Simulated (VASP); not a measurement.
Runs of VASP 6.6.1 on Na2Te. All rows change the cell; the cell of one of them follows. Symmetry: I4/mmm, No. 139, tetragonal system. The conventional cell has a = 5.586 Å, b = 5.586 Å, c = 7.314 Å, α = 90.00°, β = 90.00°, γ = 90.00°. Around Na (site symmetry -4m2) lie 4 Te at 3.34 Å and 2 Na at 3.66 Å. Around Te (site symmetry 4/mmm) lie 8 Na at 3.34 Å. 

```csv
cell,gap on the mesh (eV),pressure (GPa)
"strain +0.080 along x and y, +0.000 along z, atoms carried along",1.57,-2.0
"strain +0.000 along x and y, +0.040 along z, atoms carried along",1.91,(b)
"strain -0.080 along x and y, -0.040 along z, atoms carried along",(a),6.6
"strain +0.080 along x and y, +0.080 along z, atoms carried along",1.52,(c)
```

Alike in all rows: task single point; level PBE; potentials or basis VASP PAW PBE potentials, release 64 (Na_pv, Te); no spin polarisation; k mesh 6 × 6 × 6; cutoff (eV) 520; smearing gaussian 0.05 eV.

Question: Fill in the values left out.

Answer: (a) 2.61; (b) -0.6; (c) -2.7.

Caveats: spin-orbit coupling is left out, which moves the levels of the heavy elements.

A k mesh can miss the band edges, and the runs leave out spin-orbit coupling on Te.

Cost: 4 timed runs behind this (PBE single point; inputs of 3 atoms) took 18 to 30 s of wall time each, on one MPI rank of Intel Xeon Platinum 8559C (Emerald Rapids). Launch command: `mpirun -np 1 vasp_std > vasp.out`. The hosts were shared with other jobs.
